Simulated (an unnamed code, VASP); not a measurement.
## Sn in two plane-wave programs

Aim: how closely do two programs agree when they are given the same cell, functional and k mesh? Of the first pair: The structure shown is the end of the unnamed-code relaxation below.

Method: plane waves, with VASP 6.6.1 beside it; LDA, in the unnamed code.

## 1. The structure

It takes space group R-3m (No. 166, trigonal). The conventional cell has a = 4.761 Å, b = 4.761 Å, c = 10.948 Å, α = 90.00°, β = 90.00°, γ = 120.00°. Nearest to Sn lie 4 Sn at 2.82 to 2.87 Å.

Coordinates:

```cif
data_structure
_symmetry_space_group_name_H-M 'P 1'
_symmetry_Int_Tables_number 1
_cell_length_a 4.5685
_cell_length_b 4.5685
_cell_length_c 4.5685
_cell_angle_alpha 62.801
_cell_angle_beta 62.801
_cell_angle_gamma 62.801
_cell_volume 71.62
loop_
_atom_site_label
_atom_site_type_symbol
_atom_site_fract_x
_atom_site_fract_y
_atom_site_fract_z
_atom_site_occupancy
Sn1 Sn 0.49634 0.49634 0.49634 1
Sn2 Sn 0.75366 0.75366 0.75366 1
```

## 2. The unnamed code: relaxation, LDA

The unnamed code runs on its PAW soft_1 files.

This run makes the geometry at which the two programs are then compared.

input.yaml

```yaml
crystal:
  lattice:
    - [-0.1237716975, 3.2424272779, 3.2424272779]
    - [3.2424272779, -0.1237716975, 3.2424272779]
    - [3.2424272779, 3.2424272779, -0.1237716975]
  atoms:
    - { symbol: Sn, position: [0.4972893227, 0.4972893227, 0.4972893227] }
    - { symbol: Sn, position: [0.7527106773, 0.7527106773, 0.7527106773] }
  conventional_axes: [[-1, 1, 0], [0, -1, 1], [1, 1, 1]]
kpoints:
  mp_grid: { grid: [12, 12, 12] }
hamiltonian:
  xc: lda
  pseudopotentials: { kind: paw, paw: { folder: soft_1 }, xc_functional: pbe }
scf:
  occupations: { method: methfessel_paxton, width: 0.2 }
output:
  forces: true
  stress: true
  eigenvalues: true
relax:
  adjacent_minimum: "off"
  f_tol: 0.001
  max_steps: 60
  cell: { stress_tol: 0.01, fix: [a, b, gamma] }
```

Run with:

```console
> dft run input.yaml --threads 4 --pin off --max-ram 10240MiB --backend cpu --events-out ev --progress --plain --runs-dir out
```

Numbers of over 12 decimals in the logs are rounded to 6 here.

The program printed:

```text
Engine: dft, x86_64-unknown-linux-gnu
Pseudopotentials: kind: paw
Pseudopotential: Sn, paw, valence charge 14, recommended cutoff 420 eV (normal), soft_1/Sn.paw
Functional definition: SPW92
  exchange = slater_x
  correlation = pw_c
Crystal: 2 atoms, lattice volume = 72.079 Å³
Basis set: ecut = 420 eV, 1399 PW (Γ)
Bands: 18, of which v1, the nominal top of the filled ones, is band 14 counted from 1 (13 counted from 0)
Symmetry: 12 space group operations
Space group: R-3m (ITA 166), of the structure as read, at distance tolerance 4.2e-5 Å
k-points: 189 of 1728
Non-local potential: Sn, projectors of the file, l = 0: 2, l = 1: 2, l = 2: 2, l = 3: 1
PAW form: soft (Blöchl's): semilocal exchange-correlation on the pseudo side does not see the compensation charge
PAW frozen core: Sn, regenerated for the run's functional, and the local potential with it (the file was generated under x = pbe(κ = 0.804, μ = 0.219515), c = pbe(β = 0.066725))
PAW one-centre angular grid: Sn, 590 points (default); XC on 64 Gauss nodes
Initial density: superposition of atomic densities (chi_scale 0.1, normalization cell)
Initial wavefunctions: pseudopotential atomic-orbital guess
Functional: x = slater, c = lda
SCF iter   1: F=—  HF=-11759.208396 eV  |F-HF|=—  |Δ(HF+E_count)|=         —  Δρ=2.07e-2  dr2=3.56e-1  ethr=3.10e-3  ⟨swp⟩=5.5  Hψ=17379  notcnv=0
preconditioner: auto → Kerker (q_TF=auto, 2.331 Å⁻¹)  [metal: Δε(μ)=0.026 eV  Ē_g=19.729 eV  σ=0.200 eV  W_gap=0.11  n_scr=14 (ndim 8)  ℏωp=23.1 eV  f_vac=0.013  D(μ)=0.18/eV (n_scr^D=0)]
SCF iter   2: F=—  HF=-11759.137480 eV  |F-HF|=—  |Δ(HF+E_count)|=   7.09e-2  S|Δr|=    0.00e0  Δρ=1.31e-2  dr2=1.67e-1  ethr=1.27e-3  ⟨swp⟩=1.0  Hψ=4914  notcnv=0
SCF iter   3: F=—  HF=-11759.091940 eV  |F-HF|=—  |Δ(HF+E_count)|=   4.55e-2  S|Δr|=    0.00e0  Δρ=2.91e-3  dr2=1.68e-2  ethr=5.97e-4  ⟨swp⟩=1.3  Hψ=3644  notcnv=0
SCF iter   4: F=—  HF=-11759.089554 eV  |F-HF|=—  |Δ(HF+E_count)|=   2.39e-3  S|Δr|=    0.00e0  Δρ=1.46e-3  dr2=3.02e-3  ethr=5.98e-5  ⟨swp⟩=2.0  Hψ=4143  notcnv=0
SCF iter   5: F=—  HF=-11759.089743 eV  |F-HF|=—  |Δ(HF+E_count)|=   1.89e-4  S|Δr|=    0.00e0  Δρ=2.65e-4  dr2=6.63e-5  ethr=1.08e-5  ⟨swp⟩=2.0  Hψ=4192  notcnv=0
SCF iter   6: F=—  HF=-11759.089765 eV  |F-HF|=—  |Δ(HF+E_count)|=   2.19e-5  S|Δr|=    0.00e0  Δρ=5.63e-5  dr2=2.43e-6  ethr=2.37e-7  ⟨swp⟩=2.0  Hψ=4204  notcnv=0
SCF iter   7: F=—  HF=-11759.089768 eV  |F-HF|=—  |Δ(HF+E_count)|=   2.67e-6  S|Δr|=    0.00e0  Δρ=1.52e-5  dr2=2.70e-7  ethr=8.67e-9  ⟨swp⟩=2.7  Hψ=5691  notcnv=0
SCF iter   8: F=-11759.089768 eV  HF=-11759.089768 eV  |F-HF|=7.76e-9  |Δ(HF+E_count)|=   1.35e-7  S|Δr|=    0.00e0  Δρ=7.05e-6  dr2=4.70e-8  ethr=3.57e-10  ⟨swp⟩=7.0  Hψ=17488  notcnv=0
SCF 1 converged in 8 iterations: F = -11759.089768 eV  dr2 = 4.70e-8
  greatest PAW one-centre occupation: 0.992 electrons in one spin orbital (limit 2), on the Sn atom at site 1 (counted from 0), in its partial waves of l = 2
relax step   1: F+E_penalty+E_count = -11759.08976786 eV  Δ(F+E_penalty+E_count) = +0.000e0 eV  max|allowed force component| = 4.295e-2 eV/Å  Δτ_max = 0.0000 Å  P = -2.340 GPa  Ω = 72.079 Å³  fix = [a, b, gamma]  reactions: a -3.435, b -3.435 GPa  (8 SCF iters, dr2 threshold 1.00e-7 eV, accepted)
[...]
relax step   3: F+E_penalty+E_count = -11759.09076078 eV  Δ(F+E_penalty+E_count) = -6.163e-4 eV  max|allowed force component| = 4.262e-3 eV/Å  Δτ_max = 0.0075 Å  P = -2.171 GPa  Ω = 71.657 Å³  energy of the carried Pulay correction = +1.796e-5 eV  fix = [a, b, gamma]  reactions: a -3.228, b -3.228 GPa  (4 SCF iters, dr2 threshold 1.69e-7 eV, accepted)
[...]
relax step   4: F+E_penalty+E_count = -11759.09076932 eV  Δ(F+E_penalty+E_count) = -8.535e-6 eV  max|allowed force component| = 3.067e-4 eV/Å  Δτ_max = 0.0002 Å  P = -2.141 GPa  Ω = 71.596 Å³  energy of the carried Pulay correction = +2.054e-5 eV  fix = [a, b, gamma]  reactions: a -3.221, b -3.221 GPa  (4 SCF iters, dr2 threshold 8.32e-9 eV, accepted)
[...]
relax step   5: F+E_penalty+E_count = -11759.09076994 eV  Δ(F+E_penalty+E_count) = -6.202e-7 eV  max|allowed force component| = 8.633e-6 eV/Å  Δτ_max = 0.0003 Å  P = -2.152 GPa  Ω = 71.621 Å³  energy of the carried Pulay correction = +1.948e-5 eV  fix = [a, b, gamma]  reactions: a -3.228, b -3.228 GPa  (5 SCF iters, dr2 threshold 9.74e-10 eV, accepted)
[...]
relax step   6: F+E_penalty+E_count = -11759.09075145 eV  Δ(F+E_penalty+E_count) = +1.849e-5 eV  max|allowed force component| = 9.375e-6 eV/Å  Δτ_max = 0.0000 Å  P = -2.152 GPa  Ω = 71.621 Å³  fix = [a, b, gamma]  reactions: a -3.228, b -3.228 GPa  stress off target by 6.37e-4 GPa on what of the cell is left free  SCF on the basis re-selected at this cell (its energy is not comparable with the rows above)  (6 SCF iters)
basis re-selected at this cell: Δ(F+E_penalty+E_count) = +1.849e-5 eV, ΔP = -0.000 GPa vs the last step (what re-selecting the basis moved, of the pressure what is left beyond the Pulay correction that the steps carried, after the strain that the cell walked since its last selection, with what the two solves' SCF thresholds leave and, on support functions, any second-order correction that the steps lacked; it is no m [...]
SCF converged after 6 iterations
Stability not checked: this state was not tested for a lower state beside it, because cold or Methfessel-Paxton smearing, or corrected tetrahedra, fill the levels in a way that the test cannot read (fill_not_monotonic; see scf.lower_state_search)
Free energy (F): -11759.090751 eV
Harris-Foulkes:  -11759.090751 eV  (|F-HF|=1.82e-12)
Internal energy: -11759.090494 eV  (E = F + TS)
E sigma→0 (E₀):  -11759.090687 eV
Entropy (-TS):   -0.000258 eV (-0.129 meV/atom)
Fermi energy:    6.924410 eV
--- Per-component energies (eV) ---
  E_band       = -268.560562
  E_kinetic    = 337.782999
  E_local      = -2685.665951  (includes V_loc(G=0)·N_el)
  E_nonlocal   = 298.749833
  E_hartree    = 1296.827610
  E_xc         = -249.372609
  E_vxc        = -161.469237  (∫ρ·V_xc dr)
  E_paw        = -8451.043647  (= ΣΔE_a)
  E_vpaw       = -651.613976  (= ΣTr[D̂ρ^β])
  E_aug_tail   = 0.000553  (compensation charges beyond the density's cutoff)
  E_ewald      = -2307.219063
  E_core_change = 0.849782  (= ΣΔE_core)
  E_smearing   = -0.000258  (= −TS)
  E_closure    = -0.000000  (closes the sum)
  Σ components = -11759.090751   (vs F -11759.090751, Δ=0.00e0)
--- Forces (eV/Å), atoms counted from 1 ---
  atom   1  Sn    -0.00000937    -0.00000937    -0.00000937
  atom   2  Sn     0.00000937     0.00000937     0.00000937
  max |Σ_I F_I| component: 4.63e-18 eV/Å
--- Stress (GPa, compression-positive) ---
       -2.152407       1.075885       1.075885
        1.075885      -2.152407       1.075885
        1.075885       1.075885      -2.152407
  P = ⅓ Tr σ = -2.1524 GPa (-21.524 kbar)
--- Band table (eV; the first three rows and the last of 189) ---
  k-point 0: bands = [... 10 lower, -3.3913, 5.7039, 6.9118, 6.9118, 7.3297, 8.9970, 8.9970, 9.4598]
  k-point 1: bands = [... 10 lower, -3.3294, 5.0301, 6.7973, 7.1554, 7.2461, 9.1608, 9.2919, 9.5773]
  k-point 2: bands = [... 10 lower, -3.1466, 3.9158, 6.5469, 6.8471, 7.3760, 9.5309, 9.7217, 10.2256]
  k-point 188: bands = [... 10 lower, -1.6511, 0.8472, 5.6844, 5.6844, 6.2523, 9.9537, 9.9537, 12.2381]
--- Relaxed structure (5 steps of the walk, 5 accepted, 1 SCFs on fresh bases) ---
  F+E_penalty+E_count = -11759.09075145 eV   max|allowed force component| = 9.375e-6 eV/Å   (the final SCF, on the basis selected at the relaxed cell)
  cell:  # Å, volume = 71.6207 Å³
    - [-0.137263, 3.228936, 3.228936]
    - [3.228936, -0.137263, 3.228936]
    - [3.228936, 3.228936, -0.137263]
  atoms:
    - { symbol: Sn, position: [0.496340, 0.496340, 0.496340] }
    - { symbol: Sn, position: [0.753660, 0.753660, 0.753660] }
```

Elapsed: 36 s, on 4 threads of Intel Xeon at 2.50GHz (Skylake/Cascade Lake), shared host; peak memory 0.54 GiB.

## 3. VASP: single point, LDA, cell relaxed in part, pair 1

The same cell, functional (in two slightly different forms), mesh and smearing now go to VASP, with its own data sets.

Lines of VASP's logs that name or quote its potential files are left out.

INCAR

```
SYSTEM = Sn
PREC = Accurate
ENCUT = 500
EDIFF = 1E-06
NELM = 120
ISMEAR = 1
SIGMA = 0.2
LREAL = .FALSE.
ALGO = Normal
GGA = CA
NBANDS = 20
LORBIT = 11
LWAVE = .FALSE.
LCHARG = .FALSE.
ISIF = 2
LASPH = .TRUE.
GGA_COMPAT = .FALSE.
KPAR = 2
```

POSCAR

```
Sn
1.0
   -0.1372628464      3.2289361290      3.2289361290
    3.2289361290     -0.1372628464      3.2289361290
    3.2289361290      3.2289361290     -0.1372628464
Sn
2
Direct
    0.4963395412      0.4963395412      0.4963395412
    0.7536604588      0.7536604588      0.7536604588
```

KPOINTS

```
Automatic mesh
0
Gamma
12 12 12
0 0 0
```

PAW data sets: Sn_d (LDA family, release 64).

Run with:

```console
> mpirun -np 2 vasp_std
```

The program printed:

```text
[banner, memory and clock lines left out]
running    2 mpi-ranks, on    1 nodes
 distrk:  each k-point on    1 cores,    2 groups
 distr:  one band on    1 cores,    1 groups

 POSCAR found type information on POSCAR Sn
 POSCAR found :  1 types and       2 ions
 LDA part: xc-table for (Slater(with rela. corr.)+CA(PZ))
 , standard interpolation
 POSCAR, INCAR and KPOINTS ok, starting setup
 FFT: planning ... GRIDC
 FFT: planning ... GRID_SOFT
 FFT: planning ... GRID
 WAVECAR not read
 entering main loop
       N       E                     dE             d eps       ncg     rms          rms(c)
DAV:   1     0.222245517444E+03    0.22225E+03   -0.14776E+04  7616   0.196E+03
DAV:   2     0.148505005436E+02   -0.20740E+03   -0.20389E+03  7576   0.440E+02
DAV:   3    -0.821448125984E+01   -0.23065E+02   -0.22934E+02  8648   0.143E+02
DAV:   4    -0.897067076749E+01   -0.75619E+00   -0.75578E+00  8468   0.294E+01
DAV:   5    -0.899723402422E+01   -0.26563E-01   -0.26563E-01 10316   0.541E+00    0.306E+00
DAV:   6    -0.892162088103E+01    0.75613E-01   -0.41610E-02  9132   0.225E+00    0.172E+00
DAV:   7    -0.888470020285E+01    0.36921E-01   -0.59074E-02  8220   0.219E+00    0.149E-01
DAV:   8    -0.888510534700E+01   -0.40514E-03   -0.58110E-03  8620   0.856E-01    0.519E-02
DAV:   9    -0.888517612332E+01   -0.70776E-04   -0.24510E-04  9540   0.120E-01    0.227E-02
DAV:  10    -0.888518401672E+01   -0.78934E-05   -0.19799E-05  8684   0.477E-02    0.374E-03
DAV:  11    -0.888518450369E+01   -0.48696E-06   -0.16400E-06  6936   0.105E-02
   1 F= -.88851845E+01 E0= -.88851263E+01  d E =-.174754E-03
```

From OUTCAR (step 3):

```text
ion  position               nearest neighbor table
   1  0.496  0.496  0.496-   2 2.82   2 2.87   2 2.87   2 2.87
   2  0.754  0.754  0.754-   1 2.82   1 2.87   1 2.87   1 2.87

  LATTYP: Found a trigonal (rhomboedric) cell.
 ALAT       =     4.5684678109
 COS(alpha) =     0.4570767647

 Subroutine GETGRP returns: Found 12 space group operations
 (whereof  6 operations were pure point group operations)

The static configuration has the point symmetry C_3v.
 The point group associated with its full space group is D_3d.

 Found    189 irreducible k-points:

   k-points           NKPTS =    189   k-points in BZ     NKDIM =    189   number of bands    NBANDS=     20

   dimension x,y,z NGX =    36 NGY =   36 NGZ =   36
   dimension x,y,z NGXF=    72 NGYF=   72 NGZF=   72

   ENCUT  =  500.0 eV  36.75 Ry    6.06 a.u.   8.33  8.33  8.33*2*pi/ulx,y,z

   NELECT =      28.0000    total number of electrons

 k-points in reciprocal lattice and weights: Automatic mesh
   0.00000000  0.00000000  0.00000000       0.001
   0.08333333  0.00000000  0.00000000       0.003
   0.16666667 -0.00000000 -0.00000000       0.003
   0.25000000  0.00000000  0.00000000       0.003
   0.33333333 -0.00000000 -0.00000000       0.003
   0.41666667  0.00000000 -0.00000000       0.003
   0.50000000  0.00000000  0.00000000       0.002
   0.08333333  0.08333333  0.00000000       0.003
   0.16666667  0.08333333 -0.00000000       0.007
[...]
-0.41666667  0.50000000  0.41666667       0.003
   0.50000000  0.50000000  0.50000000       0.001

 average (electrostatic) potential at core
       1-101.8299       2-101.8299

 E-fermi :   4.8474

 k-point     1 :       0.0000    0.0000    0.0000
  band No.  band energies     occupation
    ...
     10     -16.2753      2.00000
     11      -5.4576      2.00000
     12       3.6745      2.00000
     13       4.8241      1.19567
     14       4.8241      1.19567
     15       5.2441     -0.01685
     16       6.9076     -0.00000
     17       6.9076     -0.00000
     18       7.3723     -0.00000
     19       9.7559      0.00000
    ...

 k-point     2 :       0.0833    0.0000    0.0000
  band No.  band energies     occupation
    ...
      9     -16.3076      2.00000
     10     -16.2707      2.00000
     11      -5.3956      2.00000
     12       2.9826      2.00000
     13       4.7095      1.91214
     14       5.0696     -0.06630
     15       5.1753     -0.04252
     16       7.0716     -0.00000
     17       7.2045     -0.00000
     18       7.4903     -0.00000
    ...

 k-point     3 :       0.1667   -0.0000   -0.0000
  band No.  band energies     occupation
    ...
     10     -16.2625      2.00000
     11      -5.2125      2.00000
     12       1.8584      2.00000
     13       4.4589      2.01917
     14       4.7611      1.65999
     15       5.3104     -0.00508
     16       7.4421     -0.00000
     17       7.6343     -0.00000
     18       8.1449     -0.00000
     19      10.7677      0.00000
    ...

  Total       -0.9659801     -0.9659801     -0.9659801      0.4834913      0.4834913      0.4834913
  in kB      -21.6092772    -21.6092772    -21.6092772     10.8158524     10.8158524     10.8158524
  external PRESSURE =     -21.6092772 kB  Pullay stress =       0.0000000 kB

  energy-cutoff  :      500.00
  volume of cell :       71.62
      direct lattice vectors                 reciprocal lattice vectors
    -0.137262846  3.228936129  3.228936129    -0.145309784  0.151761188  0.151761188
     3.228936129 -0.137262846  3.228936129     0.151761188 -0.145309784  0.151761188
     3.228936129  3.228936129 -0.137262846     0.151761188  0.151761188 -0.145309784

 POSITION                                       TOTAL-FORCE (eV/Angst)
 -----------------------------------------------------------------------------------
      3.13717      3.13717      3.13717        -0.000142     -0.000142     -0.000142
      4.76359      4.76359      4.76359         0.000142      0.000142      0.000142
 -----------------------------------------------------------------------------------
    total drift:                               -0.000000      0.000000      0.000000

  FREE ENERGIE OF THE ION-ELECTRON SYSTEM (eV)
  ---------------------------------------------------
  free  energy   TOTEN  =        -8.8851845037 eV

  energy  without entropy=       -8.8850097501  energy(sigma->0) =       -8.88512625

 total charge
# of ion       s       p       d       tot
------------------------------------------
    1        1.187   1.164   9.962  12.313
    2        1.187   1.164   9.962  12.313
--------------------------------------------------
tot          2.375   2.328  19.923  24.626

[... 3 further parts left out ...]
```

The run ends at a pressure of -2.16 GPa, with forces up to 2.5e-4 eV/Å.

## 4. Comparison

Known differences besides the potentials themselves: the two LDA forms differ slightly; the cutoff is 420 eV in the unnamed code and 500 eV in VASP; VASP's log shows a relativistic correction to its local exchange, the unnamed code's none; the unnamed code's pressure holds a Pulay correction, VASP's none. Total energies have different zeros and are not compared.

Both answers:

```csv
quantity,unnamed code,VASP,difference
pressure (GPa),-2.15,-2.16,+0.01
```

## 5. The unnamed code: relaxation, LDA

The two programs are compared at the cell with which this relaxation starts, whose forces are those of its first step. The cell compared in this pair holds 69.18 Å³, against 71.62 Å³ for the pair before.

The structure compared here is the start of the unnamed-code relaxation; VASP solves that cell, so the two are compared at the walk's first step.

input.yaml, the sections that differ from step 2:

```yaml
crystal:
  lattice:
    - [-0.0215781986, 3.2475188834, 3.2475188834]
    - [3.2475188834, -0.0215781986, 3.2475188834]
    - [3.2475188834, 3.2475188834, -0.0215781986]
  atoms:
    - { symbol: Sn, position: [0.5, 0.5, 0.5] }
    - { symbol: Sn, position: [0.75, 0.75, 0.75] }
  conventional_axes: [[-1, 1, 0], [0, -1, 1], [1, 1, 1]]
# kpoints, hamiltonian, scf, output, relax: as in step 2
```

Run with:

```console
> dft run input.yaml --threads 4 --pin off --max-ram 10240MiB --backend cpu --events-out ev --progress --plain --runs-dir out
```

The program printed:

```text
[...]
Crystal: 2 atoms, lattice volume = 69.182 Å³
Basis set: ecut = 420 eV, 1363 PW (Γ)
Bands: 18, of which v1, the nominal top of the filled ones, is band 14 counted from 1 (13 counted from 0)
Symmetry: 12 space group operations
[...]
k-points: 189 of 1728
[...]
k-point 188: bands = [... 10 lower, -1.4935, 1.1683, 6.2983, 6.2983, 7.1941, 10.6381, 10.6381, 12.9373]
--- Relaxed structure (5 steps of the walk, 5 accepted, 2 SCFs on fresh bases) ---
[...]
cell:  # Å, volume = 68.7379 Å³
    - [-0.035423, 3.233674, 3.233674]
    - [3.233674, -0.035423, 3.233674]
    - [3.233674, 3.233674, -0.035423]
  atoms:
    - { symbol: Sn, position: [0.499015, 0.499015, 0.499015] }
    - { symbol: Sn, position: [0.750985, 0.750985, 0.750985] }
[key lines of the parts left out:]
SCF converged after 6 iterations
Free energy (F): -11759.145431 eV
Fermi energy:    7.447713 eV
P = ⅓ Tr σ = -0.5917 GPa (-5.917 kbar)
```

It took 46 s on 4 threads of Intel Xeon at 2.50GHz (Skylake/Cascade Lake), shared host; peak memory 0.53 GiB.

(Part 1 of 2 ends here.)

[Lines on the potential files, build, host, timing and source positions are cut from VASP's logs without a mark.]

[Logs are printed without paths, hosts, clocks, repeated set-up lines and the standing remarks that a program may print on its own settings, such as how far it seeks lower states.]

[Hosts, paths, dates, database ids (printed as entryN), source tags and the programs' standing remarks are cut or masked in the printed files.]

[VASP runs that did not converge can be left out without a line of their own.]
